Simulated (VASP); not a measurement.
**HfNi under changes of volume**

One of the cells (15.563 Å³/atom); the others are scaled copies at fixed shape and fractional positions:

```xyz
4
Lattice="1.5902 -4.8839 0.0000 1.5902 4.8839 0.0000 0.0000 0.0000 4.0078" Properties=species:S:1:pos:R:3 pbc="T T T"
Hf    1.5902    3.5263    1.0020
Hf    1.5902   -3.5263    3.0059
Ni    1.5902    0.8230    1.0020
Ni    1.5902   -0.8230    3.0059
```

The cell comes from a database or a generator and needn't be the stable form of this composition.

| Property | Result |
| --- | --- |
| Program | VASP 6.6.1 |
| Functional | PBE |
| Potentials or basis | VASP PAW PBE potentials, release 64 (Hf_pv, Ni) |
| Cutoff | 520 eV |
| k mesh | 9 × 9 × 7 |
| Occupations | fermi-dirac, width 0.05 eV |
| Spin | collinear spin, ferromagnetic start |
| Starting moments | [0.0, 0.0, 1.0, 1.0] μB |

| volume (Å³/atom) | energy over the lowest point (meV/atom) | pressure (GPa) | largest force (eV/Å) |
| --- | --- | --- | --- |
| 14.928 | 62.07 | 16.0 | 0.367 |
| 15.245 | ? | ? | ? |
| 15.563 | 16.05 | 7.6 | 0.230 |
| 16.198 | 0.00 | 0.8 | 0.116 |
| 16.516 | 1.45 | -2.2 | 0.066 |

Problem. What does the run at 15.245 Å³/atom give?

Solution. Energy over the lowest point 34.92 meV/atom; pressure 11.6 GPa; largest force 0.295 eV/Å.

Worked out: A Birch-Murnaghan fit of order 2 (a polynomial in V^(-2/3)) to the other rows has its minimum at 16.28 Å³/atom with B0 = V·E''(V) = 155 GPa at fixed shape and positions, which overstates the stiffness. It gives 34.98 meV/atom at 15.245 Å³/atom, against the run's 34.92, and -dE/dV = 11.5 GPa, against 11.6.

Energies are extrapolated to zero smearing.

Run times: 5 timed runs behind this (PBE equation of state; inputs of 4 atoms) took 7.7 to 9 min of wall time each (median 8.5 min), on one MPI rank of AMD EPYC 9R45 (Zen 5). Launch command: `mpirun -np 1 vasp_std > vasp.out`. The hosts were shared, so the times are rough.
